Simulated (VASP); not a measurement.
# LiFeN (P-6m2) in VASP: reference runs

Aim: a first look at LiFeN with PBE, on the cell as given and on a disturbed one.

Everything below comes from runs of VASP 6.6.1. Logs are shortened: lines on timing, memory, paths and dates and some standing lists are left out, and cuts for length are marked.

## 1. Starting point

Symmetry: P-6m2, No. 187, hexagonal system. The conventional cell has a = 3.101 Å, b = 3.101 Å, c = 4.145 Å, α = 90.00°, β = 90.00°, γ = 120.00°. Fe (site symmetry -6m2) is surrounded by 3 N at 1.79 Å. N (site symmetry -6m2) has 3 Fe at 1.79 Å as nearest neighbours. Li (site symmetry -6m2) is surrounded by 2 N at 2.07 Å.

The cell comes from a database or a generator and needn't be the stable form of this composition.

## 2. Single point, PBE, collinear spin, ferromagnetic start

Input file INCAR:

```
SYSTEM = LiFeN
PREC = Accurate
ENCUT = 520
EDIFF = 1E-7
ISMEAR = -1
SIGMA = 0.05
LREAL = .False.
LASPH = .True.
NELM = 150
ALGO = Normal
ISIF = 2
LWAVE = .False.
LCHARG = .True.
ISPIN = 2
MAGMOM = 3 0 0
LORBIT = 11
LMAXMIX = 4
GGA = PE
LELF = .True.
LVHAR = .True.
NBANDS = 19
```

Input file KPOINTS:

```
Automatic mesh
0
Gamma
  10 10 7
  0 0 0
```

Input file POSCAR:

```
LiFeN
1.0
    3.1006003459      0.0000000000      0.0000000000
   -1.5503001729      2.6851986665      0.0000000000
    0.0000000000      0.0000000000      4.1453390000
Fe N Li
1 1 1
Direct
    0.3333333333      0.6666666667      0.5000000000
    0.0000000000      0.0000000000      0.5000000000
    0.0000000000      0.0000000000      0.0000000000
```

Potentials or basis: VASP PAW PBE potentials, release 64 (Fe, N, Li_sv).

Run with:

```
$ cat potpaw_PBE.64/Fe/POTCAR potpaw_PBE.64/N/POTCAR potpaw_PBE.64/Li_sv/POTCAR > POTCAR
$ mpirun -np 1 vasp_std > vasp.out
```

OUTCAR:

```text
SYSTEM = LiFeN
   PREC = Accurate
   ENCUT = 520
   EDIFF = 1E-7
   ISMEAR = -1
   LREAL = .False.
   LASPH = .True.
   NELM = 150
   ISIF = 2
   ISPIN = 2
   LORBIT = 11
   GGA = PE

 ion  position               nearest neighbor table
   1  0.333  0.667  0.500-   2 1.79   2 1.79   2 1.79   3 2.74   3 2.74   3 2.74   3 2.74   3 2.74
                             3 2.74
   2  0.000  0.000  0.500-   1 1.79   1 1.79   1 1.79   3 2.07   3 2.07
   3  0.000  0.000  0.000-   2 2.07   2 2.07   1 2.74   1 2.74   1 2.74   1 2.74   1 2.74   1 2.74

  LATTYP: Found a hexagonal cell.
 ALAT       =     3.1006003459
 C/A-ratio  =     1.3369472159

  Lattice vectors:

 A1 = (   3.1006003459,   0.0000000000,   0.0000000000)
 A2 = (  -1.5503001729,   2.6851986665,   0.0000000000)
 A3 = (   0.0000000000,   0.0000000000,   4.1453390000)

Analysis of symmetry for initial positions (statically):
=====================================================================
 Subroutine PRICEL returns:
 Original cell was already a primitive cell.

 Routine SETGRP: Setting up the symmetry group for a
 hexagonal supercell.

 Subroutine GETGRP returns: Found 12 space group operations
 (whereof 12 operations were pure point group operations)
 out of a pool of 24 trial point group operations.

The static configuration has the point symmetry D_3h.

Analysis of symmetry for dynamics (positions and initial velocities):
=====================================================================
 Subroutine PRICEL returns:
 Original cell was already a primitive cell.

 Routine SETGRP: Setting up the symmetry group for a
 hexagonal supercell.

 Subroutine GETGRP returns: Found 12 space group operations
 (whereof 12 operations were pure point group operations)
 out of a pool of 24 trial point group operations.

The dynamic configuration has the point symmetry D_3h.

Analysis of structural, dynamic, and magnetic symmetry:
=====================================================================
 Subroutine PRICEL returns:
 Original cell was already a primitive cell.

 Routine SETGRP: Setting up the symmetry group for a
 hexagonal supercell.

 Subroutine GETGRP returns: Found 12 space group operations
 (whereof 12 operations were pure point group operations)
 out of a pool of 24 trial point group operations.

The overall configuration has the point symmetry D_3h.

 Subroutine INISYM returns: Found 12 space group operations
 (whereof 12 operations are pure point group operations),
 and found     1 'primitive' translations

----------------------------------------------------------------------------------------

                                     Primitive cell

  volume of cell :      34.5130

  direct lattice vectors                    reciprocal lattice vectors
     3.100600346  0.000000000  0.000000000     0.322518186  0.186205962  0.000000000
    -1.550300173  2.685198666  0.000000000     0.000000000  0.372411923  0.000000000
     0.000000000  0.000000000  4.145339000     0.000000000  0.000000000  0.241234794

  length of vectors
     3.100600346  3.100600346  4.145339000     0.372411923  0.372411923  0.241234794

  position of ions in fractional coordinates (direct lattice)
     0.333333333  0.666666667  0.500000000
     0.000000000  0.000000000  0.500000000
     0.000000000  0.000000000  0.000000000

  ion indices of the primitive-cell ions
   primitive index   ion index
                 1           1
                 2           2
                 3           3

----------------------------------------------------------------------------------------

 KPOINTS: Automatic mesh

Automatic generation of k-mesh.
 Grid dimensions read from file:
 generate k-points for:   10   10    7

 Generating k-lattice:

  Cartesian coordinates                     Fractional coordinates (reciprocal lattice)
     0.032251819  0.018620596  0.000000000     0.100000000  0.000000000  0.000000000
     0.000000000  0.037241192  0.000000000     0.000000000  0.100000000  0.000000000
     0.000000000  0.000000000  0.034462113     0.000000000  0.000000000  0.142857143

  Length of vectors
     0.037241192  0.037241192  0.034462113

  Shift w.r.t. Gamma in fractional coordinates (k-lattice)
     0.000000000  0.000000000  0.000000000

 Subroutine IBZKPT returns following result:
 ===========================================

 Found     56 irreducible k-points:

 Following reciprocal coordinates:
            Coordinates               Weight
  0.000000  0.000000  0.000000      1.000000
  0.100000  0.000000  0.000000      6.000000
  0.200000  0.000000  0.000000      6.000000
  0.300000  0.000000  0.000000      6.000000
  0.400000  0.000000  0.000000      6.000000
  0.500000  0.000000  0.000000      3.000000
[... 16 lines left out ...]
  0.300000  0.100000  0.142857     24.000000
  0.400000  0.100000  0.142857     24.000000
 [... further k-points ...]
   k-points           NKPTS =     56   k-points in BZ     NKDIM =     56   number of bands    NBANDS=     19
   number of dos      NEDOS =    301   number of ions     NIONS =      3
   total plane-waves  NPLWV =  18432
   dimension x,y,z NGX =    24 NGY =   24 NGZ =   32
   dimension x,y,z NGXF=    48 NGYF=   48 NGZF=   64
   ions per type =               1   1   1
   NGX,Y,Z   is equivalent  to a cutoff of  12.87, 12.87, 12.83 a.u.
   NGXF,Y,Z  is equivalent  to a cutoff of  25.74, 25.74, 25.67 a.u.
 SYSTEM =  LiFeN
   PREC   = accura    normal or accurate (medium, high low for compatibility)
   ISTART =      0    job   : 0-new  1-cont  2-samecut
   ICHARG =      2    charge: 1-file 2-atom 10-const
   ISPIN  =      2    spin polarized calculation?
   LNONCOLLINEAR =      F non collinear calculations
   LSORBIT =      F    spin-orbit coupling
   LASPH  =      T    aspherical Exc in radial PAW
   ENCUT  =  520.0 eV  38.22 Ry    6.18 a.u.   5.77  5.77  7.71*2*pi/ulx,y,z
   NELM   =    150;   NELMIN=  2; NELMDL= -5     # of ELM steps
   EDIFF  = 0.1E-06   stopping-criterion for ELM
   LREAL  =      F    real-space projection
   EDIFFG = 0.1E-05   stopping-criterion for IOM
   NSW    =      0    number of steps for IOM
   IBRION =     -1    ionic relax: 0-MD 1-quasi-New 2-CG
   NFREE  =      0    steps in history (QN), initial steepest desc. (CG)
   ISIF   =      2    stress and relaxation
   ISYM   =      2    0-nonsym 1-usesym 2-fastsym
   POTIM  = 0.5000    time-step for ionic-motion
   TEBEG  =    0.0;   TEEND  =   0.0 temperature during run
   PSTRESS=    0.0 pullay stress
   NELECT =      16.0000    total number of electrons
   NUPDOWN=      -1.0000    fix difference up-down
   EMIN   =  10.00;   EMAX   =-10.00  energy-range for DOS
   EFERMI =   0.00;   METHOD = LEGACY
   ISMEAR =    -1;   SIGMA  =   0.05  broadening in eV -4-tet -1-fermi 0-gaus
   EFERMI_NEDOS =   21; number of points for ismear=-14 and -15
   IALGO  =     38    algorithm
   IMIX   =      4    mixing-type and parameters
     AMIX     =   0.40;   BMIX     =  1.00
     AMIX_MAG =   1.60;   BMIX_MAG =  1.00
  volume/ion in A,a.u.               =      11.50        77.63
  Fermi-wavevector in a.u.,A,eV,Ry     =   1.267031  2.394342 21.842368  1.605369
  Thomas-Fermi vector in A             =   2.400201
   LORBIT       =     11    0 simple, 1 ext, 2 COOP (PROOUT), +10 PAW based schemes
   GGA     = PE    functional components
   LHFCALC =     F    Hartree Fock is set to
   AEXX    =    0.0000 exact exchange contribution
   IVDW    =     0    specifies the selected vdW correction
   LEPSILON=     F    determine dielectric tensor
   LRPA    =     F    only Hartree local field effects (RPA)
 spin polarized calculation
  energy-cutoff  :      520.00
  volume of cell :       34.51
 maximum number of plane-waves:       944
 NGX is ok and might be reduce to    24
   NGX = 11   NGY = 11   NGZ = 15

 number of electron      15.9999985 magnetization       0.0054563

 Free energy of the ion-electron system (eV)
  ---------------------------------------------------
  ext. energy  EPLUGINS =         0.00000000
  ---------------------------------------------------
  free energy    TOTEN  =       -18.94409256 eV

  energy without entropy =      -18.92660626  energy(sigma->0) =      -18.93534941

 E-fermi :   3.8085     XC(G=0): -10.2458

 val. band max:        3.8043814407   @ k =   0.4000   0.2000   0.0000
 cond. band min:       3.8086064509   @ k =   0.4000   0.2000   0.1429
 fundamental gap:      0.0042250102
 Fermi energy:         3.8085256447

 spin component 1

 k-point     1 :       0.0000    0.0000    0.0000
  band No.  band energies     occupation
      1     -41.9748      1.00000
      2     -12.4774      1.00000
      3      -2.4593      1.00000
      4      -2.4593      1.00000
      5      -1.0822      1.00000
      6       1.1325      1.00000
[... 11 lines left out ...]
     18      21.5787      0.00000
     19      23.4961      0.00000

 k-point     2 :       0.1000    0.0000    0.0000
  band No.  band energies     occupation
      1     -41.9737      1.00000
      2     -12.3825      1.00000
      3      -2.5449      1.00000
      4      -2.3353      1.00000
      5      -1.1192      1.00000
      6       1.2190      1.00000
[... 11 lines left out ...]
     18      22.0115      0.00000
     19      22.8115      0.00000

 k-point     3 :       0.2000    0.0000    0.0000
  band No.  band energies     occupation
      1     -41.9709      1.00000
      2     -12.1279      1.00000
      3      -2.7202      1.00000
      4      -1.9820      1.00000
      5      -1.2033      1.00000
      6       1.4462      1.00000
[... 434 lines left out ...]
      1     -41.9655      1.00000
      2     -11.6236      1.00000
      3      -2.7403      1.00000
      4      -1.3120      1.00000
      5      -1.1607      1.00000
      6       2.0231      1.00000
[... 11 lines left out ...]
     18      20.3702      0.00000
     19      22.6989      0.00000

 k-point    24 :       0.4000    0.1000    0.1429
  band No.  band energies     occupation
      1     -41.9636      1.00000
      2     -11.4334      1.00000
      3      -2.6306      1.00000
      4      -1.3205      1.00000
      5      -0.7764      1.00000
      6       2.1006      1.00000
[... 11 lines left out ...]
     18      20.3013      0.00000
     19      22.3336      0.00000

 [... further k-points ...]

 spin component 2

 k-point     1 :       0.0000    0.0000    0.0000
  band No.  band energies     occupation
      1     -41.9748      1.00000
      2     -12.4774      1.00000
      3      -2.4569      1.00000
      4      -2.4569      1.00000
      5      -1.0820      1.00000
      6       1.1341      1.00000
[... 11 lines left out ...]
     18      21.5781      0.00000
     19      23.4962      0.00000

 k-point     2 :       0.1000    0.0000    0.0000
  band No.  band energies     occupation
      1     -41.9737      1.00000
      2     -12.3825      1.00000
      3      -2.5426      1.00000
      4      -2.3329      1.00000
      5      -1.1189      1.00000
      6       1.2208      1.00000
[... 11 lines left out ...]
     18      22.0117      0.00000
     19      22.8113      0.00000

 k-point     3 :       0.2000    0.0000    0.0000
  band No.  band energies     occupation
      1     -41.9710      1.00000
      2     -12.1279      1.00000
      3      -2.7183      1.00000
      4      -1.9797      1.00000
      5      -1.2026      1.00000
      6       1.4483      1.00000
[... 434 lines left out ...]
      1     -41.9656      1.00000
      2     -11.6236      1.00000
      3      -2.7391      1.00000
      4      -1.3109      1.00000
      5      -1.1588      1.00000
      6       2.0260      1.00000
[... 11 lines left out ...]
     18      20.3705      0.00000
     19      22.6990      0.00000

 k-point    24 :       0.4000    0.1000    0.1429
  band No.  band energies     occupation
      1     -41.9637      1.00000
      2     -11.4333      1.00000
      3      -2.6300      1.00000
      4      -1.3193      1.00000
      5      -0.7748      1.00000
      6       2.1045      1.00000
[... 11 lines left out ...]
     18      20.3018      0.00000
     19      22.3334      0.00000

 [... further k-points ...]

------------------------ aborting loop because EDIFF is reached ----------------------------------------

  FORCE on cell =-STRESS in cart. coord.  units (eV):
  Direction    XX          YY          ZZ          XY          YZ          ZX
  --------------------------------------------------------------------------------------
  -------------------------------------------------------------------------------------
  Total        0.0791241      0.0791241     -0.1620842      0.0000000      0.0000000      0.0000000
  in kB        3.6731367      3.6731367     -7.5243483      0.0000000      0.0000000      0.0000000
  external PRESSURE =      -0.0593583 kB  Pullay stress =       0.0000000 kB

 VOLUME and BASIS-vectors are now :
 -----------------------------------------------------------------------------
  energy-cutoff  :      520.00
  volume of cell :       34.51
      direct lattice vectors                 reciprocal lattice vectors
     3.100600346  0.000000000  0.000000000     0.322518186  0.186205962  0.000000000
    -1.550300173  2.685198666  0.000000000     0.000000000  0.372411923  0.000000000
     0.000000000  0.000000000  4.145339000     0.000000000  0.000000000  0.241234794

 POSITION                                       TOTAL-FORCE (eV/Angst)
 -----------------------------------------------------------------------------------
     -0.00000      1.79013      2.07267        -0.000000      0.000000      0.000000
      0.00000      0.00000      2.07267         0.000000      0.000000      0.000000
      0.00000      0.00000      0.00000         0.000000      0.000000      0.000000
 -----------------------------------------------------------------------------------
    total drift:                               -0.000001      0.000001     -0.000000

  FREE ENERGIE OF THE ION-ELECTRON SYSTEM (eV)
  ---------------------------------------------------
  free  energy   TOTEN  =       -18.9440925648 eV

  energy  without entropy=      -18.9266062632  energy(sigma->0) =      -18.93534941

 total charge

# of ion       s       p       d       tot
------------------------------------------
    1        0.538   0.627   6.512   7.676
    2        1.271   2.447   0.000   3.718
    3        2.027   0.066   0.000   2.093
--------------------------------------------------
tot          3.836   3.139   6.512  13.487

 magnetization (x)

# of ion       s       p       d       tot
------------------------------------------
    1        0.000   0.000   0.005   0.006
    2        0.000  -0.000   0.000  -0.000
    3       -0.000  -0.000   0.000  -0.000
--------------------------------------------------
tot          0.000  -0.000   0.005   0.005
```

Run time: 3.2 min. Hardware: 1 thread of Intel Xeon Platinum 8375C at 2.90GHz (Ice Lake), shared host; peak memory 0.2 GiB.

Results:

```yaml
Free_energy: -18.9441 eV
Band_gap_on_the_k_mesh: none (metal or under the smearing width)
Net_moment: 0.01 μB per cell
Valence_electrons_inside_the_program's_atomic_spheres: Fe 7.68; N 3.72; Li 2.09
```

Caveat: the cutoff is under 1.25 times the usual one of these potentials, so pressure, stress and relaxed cells hold a basis-set (Pulay) error; the starting moments collapsed, and a magnetic state may lie lower. With open d or f shells a metallic result of PBE can be an artefact of self-interaction; +U or a hybrid may open a gap.

[end of part 1 of 2]
